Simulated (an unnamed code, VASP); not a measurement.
# SnSb (Stistaite): VASP beside the unnamed code

One calculation is typed for both programs; each brings its own data sets. How far apart do they land? The cell is taken from a series of runs on this material, whose earlier steps may have relaxed, scaled, displaced or heated it; both programs get it as it stands.

Method: plane waves, with VASP 6.6.1 beside it; LDA, in the unnamed code.

## Step 1: Starting point

Symmetry: Fm-3m, No. 225, cubic system. The conventional cell has a = 6.039 Å, b = 6.039 Å, c = 6.039 Å, α = 90.00°, β = 90.00°, γ = 90.00°. Nearest to Sn lie 6 Sb at 3.02 Å. Sb has 6 Sn at 3.02 Å nearest. Farther neighbours are not listed. That group holds within 0.01 Å; judged at 0.001 Å it is R-3m (No. 166).

## Step 2: unnamed code: relaxation of cell and atoms, LDA

The unnamed code runs on its default PAW (the set named soft_2) files.

The relaxed volume is the usual yardstick between codes: in a stiff, nearly cubic crystal its relative difference is about their pressure difference at one cell divided by the bulk modulus.

File input.yaml:

```yaml
crystal:
  lattice:
    - [2.1342831887, 1.2322289735, 3.4886025958]
    - [-2.1342831887, 1.2322289735, 3.4886025958]
    - [0.0, -2.464457947, 3.4886025958]
  atoms:
    - { symbol: Sn, position: [0.0, 0.0, 0.0] }
    - { symbol: Sb, position: [0.5, 0.5, 0.5] }
kpoints:
  mp_grid: { grid: [12, 12, 12] }
hamiltonian:
  xc: lda
scf:
  occupations: { method: methfessel_paxton, width: 0.15 }
output:
  forces: true
  stress: true
  eigenvalues: true
relax:
  adjacent_minimum: "off"
  f_tol: 0.001
  max_steps: 60
  cell: { stress_tol: 0.01 }
```

Started as:

```
> dft run input.yaml --threads 4 --pin off --max-ram 7168MiB --backend cpu --events-out ev --progress --plain --runs-dir out
```

Numbers of over 12 decimals in the logs are rounded to 6 here.

What it wrote:

```text
Engine: dft, x86_64-unknown-linux-gnu
Pseudopotentials: kind: paw
Pseudopotential: Sn, paw, valence charge 14, recommended cutoff 420 eV (normal), Sn.paw
Pseudopotential: Sb, paw, valence charge 15, recommended cutoff 420 eV (normal), Sb.paw
Functional definition: SPW92
  exchange = slater_x
  correlation = pw_c
Crystal: 2 atoms, lattice volume = 55.049 Å³
Basis set: ecut = 420 eV, 1067 PW (Γ)
Bands: 19, of which v1, the nominal top of the filled ones, is band 15 counted from 1 (14 counted from 0)
Symmetry: 12 space group operations
Space group: R-3m (ITA 166), of the structure as read, at distance tolerance 3.8e-5 Å
k-points: 189 of 1728
Non-local potential: Sn, projectors of the file, l = 0: 2, l = 1: 2, l = 2: 2, l = 3: 2
Non-local potential: Sb, projectors of the file, l = 0: 2, l = 1: 2, l = 2: 2, l = 3: 2
PAW form: soft (Blöchl's): semilocal exchange-correlation on the pseudo side does not see the compensation charge
PAW frozen core: Sn, regenerated for the run's functional, and the local potential with it (the file was generated under x = pbe(κ = 0.804, μ = 0.219515), c = pbe(β = 0.066725))
PAW frozen core: Sb, regenerated for the run's functional, and the local potential with it (the file was generated under x = pbe(κ = 0.804, μ = 0.219515), c = pbe(β = 0.066725))
PAW one-centre angular grid: Sn, 590 points (default); XC on 64 Gauss nodes
PAW one-centre angular grid: Sb, 590 points (default); XC on 64 Gauss nodes
Initial density: superposition of atomic densities (neutral atoms: chi_scale 0, normalization atom), corrected by the library's trained network
Initial wavefunctions: pseudopotential atomic-orbital guess
Functional: x = slater, c = lda
SCF iter   1: F=—  HF=-12215.410116 eV  |F-HF|=—  |Δ(HF+E_count)|=         —  Δρ=6.36e-3  dr2=9.00e-3  ethr=1.77e-3  ⟨swp⟩=5.8  Hψ=18046  notcnv=0
preconditioner: auto → Kerker (q_TF=auto, 2.452 Å⁻¹)  [metal: Δε(μ)=0.027 eV  Ē_g=17.714 eV  σ=0.150 eV  W_gap=0.15  n_scr=14 (ndim 8)  ℏωp=21.8 eV  f_vac=0.000  D(μ)=1.13/eV (n_scr^D=8)]
SCF iter   2: F=—  HF=-12215.404727 eV  |F-HF|=—  |Δ(HF+E_count)|=   5.39e-3  S|Δr|=    0.00e0  Δρ=3.46e-3  dr2=2.62e-3  ethr=3.10e-5  ⟨swp⟩=1.8  Hψ=5656  notcnv=0
SCF iter   3: F=—  HF=-12215.403766 eV  |F-HF|=—  |Δ(HF+E_count)|=   9.61e-4  S|Δr|=    0.00e0  Δρ=4.00e-4  dr2=1.08e-4  ethr=9.02e-6  ⟨swp⟩=2.0  Hψ=5446  notcnv=0
SCF iter   4: F=—  HF=-12215.403716 eV  |F-HF|=—  |Δ(HF+E_count)|=   4.98e-5  S|Δr|=    0.00e0  Δρ=2.34e-4  dr2=1.85e-5  ethr=3.71e-7  ⟨swp⟩=2.0  Hψ=6298  notcnv=0
SCF iter   5: F=—  HF=-12215.403707 eV  |F-HF|=—  |Δ(HF+E_count)|=   9.12e-6  S|Δr|=    0.00e0  Δρ=6.76e-5  dr2=2.20e-6  ethr=6.36e-8  ⟨swp⟩=2.0  Hψ=5191  notcnv=0
SCF iter   6: F=—  HF=-12215.403706 eV  |F-HF|=—  |Δ(HF+E_count)|=   8.20e-7  S|Δr|=    0.00e0  Δρ=1.54e-5  dr2=1.76e-7  ethr=7.58e-9  ⟨swp⟩=2.2  Hψ=5648  notcnv=0
SCF iter   7: F=-12215.403706 eV  HF=-12215.403706 eV  |F-HF|=4.53e-9  |Δ(HF+E_count)|=   5.18e-8  S|Δr|=    0.00e0  Δρ=4.61e-6  dr2=9.52e-9  ethr=3.45e-10  ⟨swp⟩=6.0  Hψ=15002  notcnv=0
SCF 1 converged in 7 iterations: F = -12215.403706 eV  dr2 = 9.52e-9
  greatest PAW one-centre occupation: 0.998 electrons in one spin orbital (limit 2), on the Sb atom at site 1 (counted from 0), in its partial waves of l = 2
relax step   1: F+E_penalty+E_count = -12215.40370594 eV  Δ(F+E_penalty+E_count) = +0.000e0 eV  max|allowed force component| = 2.419e-29 eV/Å  Δτ_max = 0.0000 Å  P = -0.009 GPa  Ω = 55.049 Å³  (7 SCF iters, dr2 threshold 1.00e-7 eV, accepted)
[...]
relax step   2: F+E_penalty+E_count = -12215.40371023 eV  Δ(F+E_penalty+E_count) = -4.283e-6 eV  max|allowed force component| = 3.787e-29 eV/Å  Δτ_max = 0.0000 Å  P = +0.007 GPa  Ω = 55.035 Å³  energy of the carried Pulay correction = +2.969e-6 eV  (4 SCF iters, dr2 threshold 1.09e-9 eV, accepted)
[...]
relax step   3: F+E_penalty+E_count = -12215.40371032 eV  Δ(F+E_penalty+E_count) = -8.984e-8 eV  max|allowed force component| = 1.893e-29 eV/Å  Δτ_max = 0.0000 Å  P = +0.003 GPa  Ω = 55.038 Å³  energy of the carried Pulay correction = +2.303e-6 eV  (3 SCF iters, dr2 threshold 2.74e-10 eV, accepted)
[...]
relax step   4: F+E_penalty+E_count = -12215.40370648 eV  Δ(F+E_penalty+E_count) = +3.834e-6 eV  max|allowed force component| = 1.052e-29 eV/Å  Δτ_max = 0.0000 Å  P = +0.003 GPa  Ω = 55.038 Å³  stress off target by 4.46e-3 GPa  SCF on the basis re-selected at this cell (its energy is not comparable with the rows above)  (9 SCF iters)
basis re-selected at this cell: Δ(F+E_penalty+E_count) = +3.834e-6 eV, ΔP = +0.000 GPa vs the last step (what re-selecting the basis moved, of the pressure what is left beyond the Pulay correction that the steps carried, after the strain that the cell walked since its last selection, with what the two solves' SCF thresholds leave and, on support functions, any second-order correction that the steps lacked; it is no m [...]
SCF converged after 9 iterations
Stability not checked: this state was not tested for a lower state beside it, because cold or Methfessel-Paxton smearing, or corrected tetrahedra, fill the levels in a way that the test cannot read (fill_not_monotonic; see scf.lower_state_search)
Free energy (F): -12215.403706 eV
Harris-Foulkes:  -12215.403706 eV  (|F-HF|=1.82e-12)
Internal energy: -12215.402410 eV  (E = F + TS)
E sigma→0 (E₀):  -12215.403382 eV
Entropy (-TS):   -0.001296 eV (-0.648 meV/atom)
Fermi energy:    10.445587 eV
--- Per-component energies (eV) ---
  E_band       = -242.902033
  E_kinetic    = 397.561950
  E_local      = -2400.598026  (includes V_loc(G=0)·N_el)
  E_nonlocal   = 338.791410
  E_hartree    = 1234.685547
  E_xc         = -517.727470
  E_vxc        = -197.031778  (∫ρ·V_xc dr)
  E_paw        = -8421.801030  (= ΣΔE_a)
  E_vpaw       = -850.996694  (= ΣTr[D̂ρ^β])
  E_aug_tail   = -0.000003  (compensation charges beyond the density's cutoff)
  E_ewald      = -2847.298510
  E_core_change = 0.983722  (= ΣΔE_core)
  E_smearing   = -0.001296  (= −TS)
  E_closure    = 0.000000  (closes the sum)
  Σ components = -12215.403706   (vs F -12215.403706, Δ=0.00e0)
--- Forces (eV/Å), atoms counted from 1 ---
  atom   1  Sn     0.00000000    -0.00000000    -0.00000000
  atom   2  Sb     0.00000000     0.00000000     0.00000000
  max |Σ_I F_I| component: 1.26e-29 eV/Å
--- Stress (GPa, compression-positive) ---
        0.004460       0.000000       0.000000
        0.000000       0.004460       0.000000
        0.000000       0.000000       0.001015
  P = ⅓ Tr σ = 0.0033 GPa (0.033 kbar)
--- Band table (eV; the first three rows and the last of 189) ---
  k-point 0: bands = [... 11 lower, 8.1442, 9.5936, 9.5959, 9.5959, 15.0874, 15.0874, 15.0881, 15.9479]
  k-point 1: bands = [... 11 lower, 7.4139, 9.6049, 9.6069, 10.1456, 14.6708, 14.6713, 14.7716, 15.7810]
  k-point 2: bands = [... 11 lower, 6.1873, 9.6471, 9.6489, 10.8199, 13.8329, 13.8331, 14.1165, 15.8249]
  k-point 188: bands = [... 11 lower, 2.0886, 10.2573, 10.2573, 11.3120, 11.3120, 11.7054, 12.1163, 20.0346]
--- Relaxed structure (3 steps of the walk, 3 accepted, 1 SCFs on fresh bases) ---
  F+E_penalty+E_count = -12215.40370648 eV   max|allowed force component| = 1.052e-29 eV/Å   (the final SCF, on the basis selected at the relaxed cell)
  cell:  # Å, volume = 55.0380 Å³
    - [2.134696, 1.232467, 3.486584]
    - [-2.134696, 1.232467, 3.486584]
    - [0, -2.464935, 3.486584]
  atoms:
    - { symbol: Sn, position: [0, 0, 0] }
    - { symbol: Sb, position: [0.5, 0.5, 0.5] }
```

The job ended after 10 s (4 threads of Intel Xeon Platinum 8259CL at 2.50GHz (Skylake/Cascade Lake), shared host; peak memory 0.56 GiB).

## Step 3: VASP: relaxation of cell and atoms, LDA

The same cell, functional (in two slightly different forms), mesh and smearing now go to VASP, with its own data sets.

Lines of VASP's logs that name or quote its potential files are left out.

File INCAR:

```
SYSTEM = SnSb
PREC = Accurate
ENCUT = 500
EDIFF = 1E-07
NELM = 120
ISMEAR = 1
SIGMA = 0.15
LREAL = .FALSE.
ALGO = Normal
GGA = CA
NBANDS = 15
LORBIT = 11
LWAVE = .FALSE.
LCHARG = .FALSE.
ISIF = 3
IBRION = 2
NSW = 80
EDIFFG = -0.005
LASPH = .TRUE.
GGA_COMPAT = .FALSE.
NELMIN = 4
KPAR = 2
```

File POSCAR:

```
SnSb
1.0
    2.1342830000      1.2322290000      3.4886030000
   -2.1342830000      1.2322290000      3.4886030000
    0.0000000000     -2.4644580000      3.4886030000
Sn Sb
1 1
Direct
    0.0000000000      0.0000000000      0.0000000000
    0.4999999522      0.4999999522      0.4999999522
```

File KPOINTS:

```
Automatic mesh
0
Gamma
12 12 12
0 0 0
```

PAW data sets: Sn_d and Sb (LDA family, release 64).

Started as:

```
> mpirun -np 2 vasp_std
```

What it wrote:

```text
[banner, memory and clock lines left out]
running    2 mpi-ranks, on    1 nodes
 distrk:  each k-point on    1 cores,    2 groups
 distr:  one band on    1 cores,    1 groups

 POSCAR found type information on POSCAR SnSb
 POSCAR found :  2 types and       2 ions
 LDA part: xc-table for (Slater(with rela. corr.)+CA(PZ))
 , standard interpolation
 POSCAR, INCAR and KPOINTS ok, starting setup
 FFT: planning ... GRIDC
 FFT: planning ... GRID_SOFT
 FFT: planning ... GRID
 WAVECAR not read
 entering main loop
       N       E                     dE             d eps       ncg     rms          rms(c)
DAV:   1     0.115877290913E+03    0.11588E+03   -0.86134E+03  5705   0.139E+03
DAV:   2    -0.218264395915E+00   -0.11610E+03   -0.11382E+03  6321   0.354E+02
DAV:   3    -0.915690030058E+01   -0.89386E+01   -0.88671E+01  7091   0.888E+01
DAV:   4    -0.938392642588E+01   -0.22703E+00   -0.22694E+00  6665   0.156E+01
DAV:   5    -0.939365307086E+01   -0.97266E-02   -0.97265E-02  8467   0.299E+00    0.297E+00
DAV:   6    -0.936364007258E+01    0.30013E-01   -0.46069E-02  7928   0.262E+00    0.171E+00
DAV:   7    -0.935685572920E+01    0.67843E-02   -0.13949E-02  7567   0.122E+00    0.404E-01
DAV:   8    -0.935609669406E+01    0.75904E-03   -0.18461E-03  7510   0.488E-01    0.651E-02
DAV:   9    -0.935610580656E+01   -0.91125E-05   -0.11921E-04  7427   0.103E-01    0.272E-02
DAV:  10    -0.935610697165E+01   -0.11651E-05   -0.99097E-06  7497   0.424E-02    0.750E-03
DAV:  11    -0.935610694614E+01    0.25515E-07   -0.89186E-07  7552   0.989E-03
   1 F= -.93561069E+01 E0= -.93556898E+01  d E =-.935611E+01
 curvature:   0.00 expect dE= 0.000E+00 dE for cont linesearch  0.000E+00
 trial: gam= 0.00000 g(F)=  0.176E-43 g(S)=  0.119E-03 ort = 0.000E+00 (trialstep = 0.100E+01)
 search vector abs. value=  0.119E-03
 bond charge predicted
       N       E                     dE             d eps       ncg     rms          rms(c)
DAV:   1    -0.935750880576E+01   -0.14018E-02   -0.29593E-02  7259   0.285E+00    0.200E-01
DAV:   2    -0.935642470263E+01    0.10841E-02   -0.18396E-03  7259   0.754E-01    0.888E-02
DAV:   3    -0.935616127501E+01    0.26343E-03   -0.72160E-04  7421   0.434E-01    0.127E-02
DAV:   4    -0.935615371909E+01    0.75559E-05   -0.26524E-05  6503   0.550E-02    0.630E-03
DAV:   5    -0.935615048849E+01    0.32306E-05   -0.19099E-06  8742   0.136E-02    0.217E-03
DAV:   6    -0.935615026917E+01    0.21931E-06   -0.34985E-07  6713   0.931E-03    0.765E-04
DAV:   7    -0.935615026239E+01    0.67816E-08   -0.25030E-08  4109   0.211E-03
   2 F= -.93561503E+01 E0= -.93557237E+01  d E =-.433163E-04
 trial-energy change:   -0.000043  1 .order   -0.000033   -0.000119    0.000053
 step:   0.7584(harm=  0.6913)  dis= 0.00000  next Energy=    -9.356157 (dE=-0.496E-04)
 bond charge predicted
       N       E                     dE             d eps       ncg     rms          rms(c)
DAV:   1    -0.935623625360E+01   -0.85984E-04   -0.17145E-03  7238   0.681E-01    0.485E-02
DAV:   2    -0.935617294472E+01    0.63309E-04   -0.10772E-04  7196   0.183E-01    0.215E-02
DAV:   3    -0.935615761844E+01    0.15326E-04   -0.41772E-05  7330   0.105E-01    0.309E-03
DAV:   4    -0.935615717650E+01    0.44194E-06   -0.15421E-06  6398   0.132E-02    0.152E-03
DAV:   5    -0.935615698613E+01    0.19037E-06   -0.89603E-08  4395   0.330E-03    0.467E-04
DAV:   6    -0.935615697409E+01    0.12041E-07   -0.32350E-08  3801   0.251E-03
   3 F= -.93561570E+01 E0= -.93557326E+01  d E =-.500279E-04
 curvature:  -0.33 expect dE=-0.315E-06 dE for cont linesearch -0.131E-06
 trial: gam= 0.00000 g(F)=  0.530E-43 g(S)=  0.957E-06 ort =-0.686E-05 (trialstep = 0.952E+00)
 search vector abs. value=  0.957E-06
 reached required accuracy - stopping structural energy minimisation
```

OUTCAR, selected parts (step 3):

```text
ion  position               nearest neighbor table
   1  0.000  0.000  0.000-   2 3.02   2 3.02   2 3.02   2 3.02   2 3.02   2 3.02
   2  0.500  0.500  0.500-   1 3.02   1 3.02   1 3.02   1 3.02   1 3.02   1 3.02

  LATTYP: Found a trigonal (rhomboedric) cell.
 ALAT       =     4.2712882277
 COS(alpha) =     0.5006370601

 Subroutine GETGRP returns: Found 12 space group operations
 (whereof 12 operations were pure point group operations)

The static configuration has the point symmetry D_3d.

 Found    189 irreducible k-points:

   k-points           NKPTS =    189   k-points in BZ     NKDIM =    189   number of bands    NBANDS=     15

   dimension x,y,z NGX =    32 NGY =   32 NGZ =   32
   dimension x,y,z NGXF=    64 NGYF=   64 NGZF=   64

   ENCUT  =  500.0 eV  36.75 Ry    6.06 a.u.   7.79  7.79  7.79*2*pi/ulx,y,z

   NELECT =      19.0000    total number of electrons

 k-points in reciprocal lattice and weights: Automatic mesh
   0.00000000  0.00000000  0.00000000       0.001
   0.08333333 -0.00000000 -0.00000000       0.003
   0.16666667 -0.00000000 -0.00000000       0.003
   0.25000000 -0.00000000  0.00000000       0.003
   0.33333333 -0.00000000 -0.00000000       0.003
   0.41666667 -0.00000000 -0.00000000       0.003
   0.50000000 -0.00000000  0.00000000       0.002
   0.08333333  0.08333333 -0.00000000       0.003
   0.16666667  0.08333333 -0.00000000       0.007
[...]
-0.41666667  0.50000000  0.41666667       0.003
   0.50000000  0.50000000  0.50000000       0.001

 average (electrostatic) potential at core
       1 -99.0962       2 -85.7545

 E-fermi :   7.6582

 k-point     1 :       0.0000    0.0000    0.0000
  band No.  band energies     occupation
    ...
      6      -4.4185      2.00000
      7       5.4126      2.00000
      8       6.7994      2.00000
      9       6.8099      2.00000
     10       6.8099      2.00000
     11      12.2869      0.00000
     12      12.2869      0.00000
     13      12.2902      0.00000
     14      13.0689      0.00000
     15      13.0805      0.00000

 k-point     2 :       0.0833   -0.0000   -0.0000
  band No.  band energies     occupation
    ...
      6      -4.3368      2.00000
      7       4.6682      2.00000
      8       6.8116      2.00000
      9       6.8207      2.00000
     10       7.3720      2.02125
     11      11.8644      0.00000
     12      11.8663      0.00000
     13      11.9715      0.00000
     14      12.9312      0.00000
     15      13.2306      0.00000

 k-point     3 :       0.1667   -0.0000   -0.0000
  band No.  band energies     occupation
    ...
      5     -13.7254      2.00000
      6      -4.0927      2.00000
      7       3.4343      2.00000
      8       6.8539      2.00000
      9       6.8622      2.00000
     10       8.0505     -0.00136
     11      11.0255      0.00000
     12      11.0261      0.00000
     13      11.3210      0.00000
     14      12.9891      0.00000
    ...

  Total       -0.0006916     -0.0006916     -0.0062230      0.0000000     -0.0000000     -0.0000000
  in kB       -0.0200843     -0.0200843     -0.1807194      0.0000000     -0.0000000     -0.0000000
  external PRESSURE =      -0.0736293 kB  Pullay stress =       0.0000000 kB

  energy-cutoff  :      500.00
  volume of cell :       55.17
      direct lattice vectors                 reciprocal lattice vectors
     2.135940102  1.233185729  3.490919429     0.234088961  0.135151310  0.095485828
    -2.135940102  1.233185729  3.490919429    -0.234088961  0.135151310  0.095485828
     0.000000000 -2.466371457  3.490919429     0.000000000 -0.270302620  0.095485828

 POSITION                                       TOTAL-FORCE (eV/Angst)
 -----------------------------------------------------------------------------------
      0.00000      0.00000      0.00000         0.000000      0.000000     -0.000000
      0.00000      0.00000      5.23638         0.000000      0.000000      0.000000
 -----------------------------------------------------------------------------------
    total drift:                                0.000000      0.000000      0.000055

  FREE ENERGIE OF THE ION-ELECTRON SYSTEM (eV)
  ---------------------------------------------------
  free  energy   TOTEN  =        -9.3561569741 eV

  energy  without entropy=       -9.3548838865  energy(sigma->0) =       -9.35573261

 reached required accuracy - stopping structural energy minimisation

 total charge
# of ion       s       p       d       tot
------------------------------------------
    1        1.246   1.007   9.993  12.245
    2        1.192   1.233   0.036   2.460
--------------------------------------------------
tot          2.438   2.239  10.028  14.706

[... 3 further parts left out ...]
```

CONTCAR:

```
SnSb
   1.00000000000000
     2.1359401019085511    1.2331857285484127    3.4909194294222829
    -2.1359401019085511    1.2331857285484127    3.4909194294222829
     0.0000000000000000   -2.4663714570968254    3.4909194294222829
  Sn              Sb
     1     1
Direct
     0.0000000000000000    0.0000000000000000    0.0000000000000000
     0.4999999521999996    0.4999999521999996    0.4999999521999996
```

## Step 4: Differences

Known differences besides the potentials themselves: the two LDA forms differ slightly; the data sets hold 29 valence electrons in the unnamed code (on its default PAW (the set named soft_2) files) and 19 in VASP; the cutoff is 420 eV in the unnamed code and 500 eV in VASP; VASP's log shows a relativistic correction to its local exchange, the unnamed code's none; the unnamed code adds a Pulay correction to the stress that steers its cell, VASP none. Total energies have different zeros and are not compared.

The two programs side by side:

```csv
quantity,unnamed code,VASP,difference
volume (Å³),55.04,55.17,-0.24 %
"edge a after relaxation, in the typed setting (Å)",4.270,4.274,-0.10 %
```

(Part 1 of 2 ends here.)

[Lines on the potential files, build, host, timing and source positions are cut from VASP's logs without a mark.]

[Logs are printed without paths, hosts, clocks, repeated set-up lines and the standing remarks that a program may print on its own settings, such as how far it seeks lower states.]

[Hosts, paths, dates, database ids (printed as entryN), source tags and the programs' standing remarks are cut or masked in the printed files.]

[VASP runs that did not converge can be left out without a line of their own.]
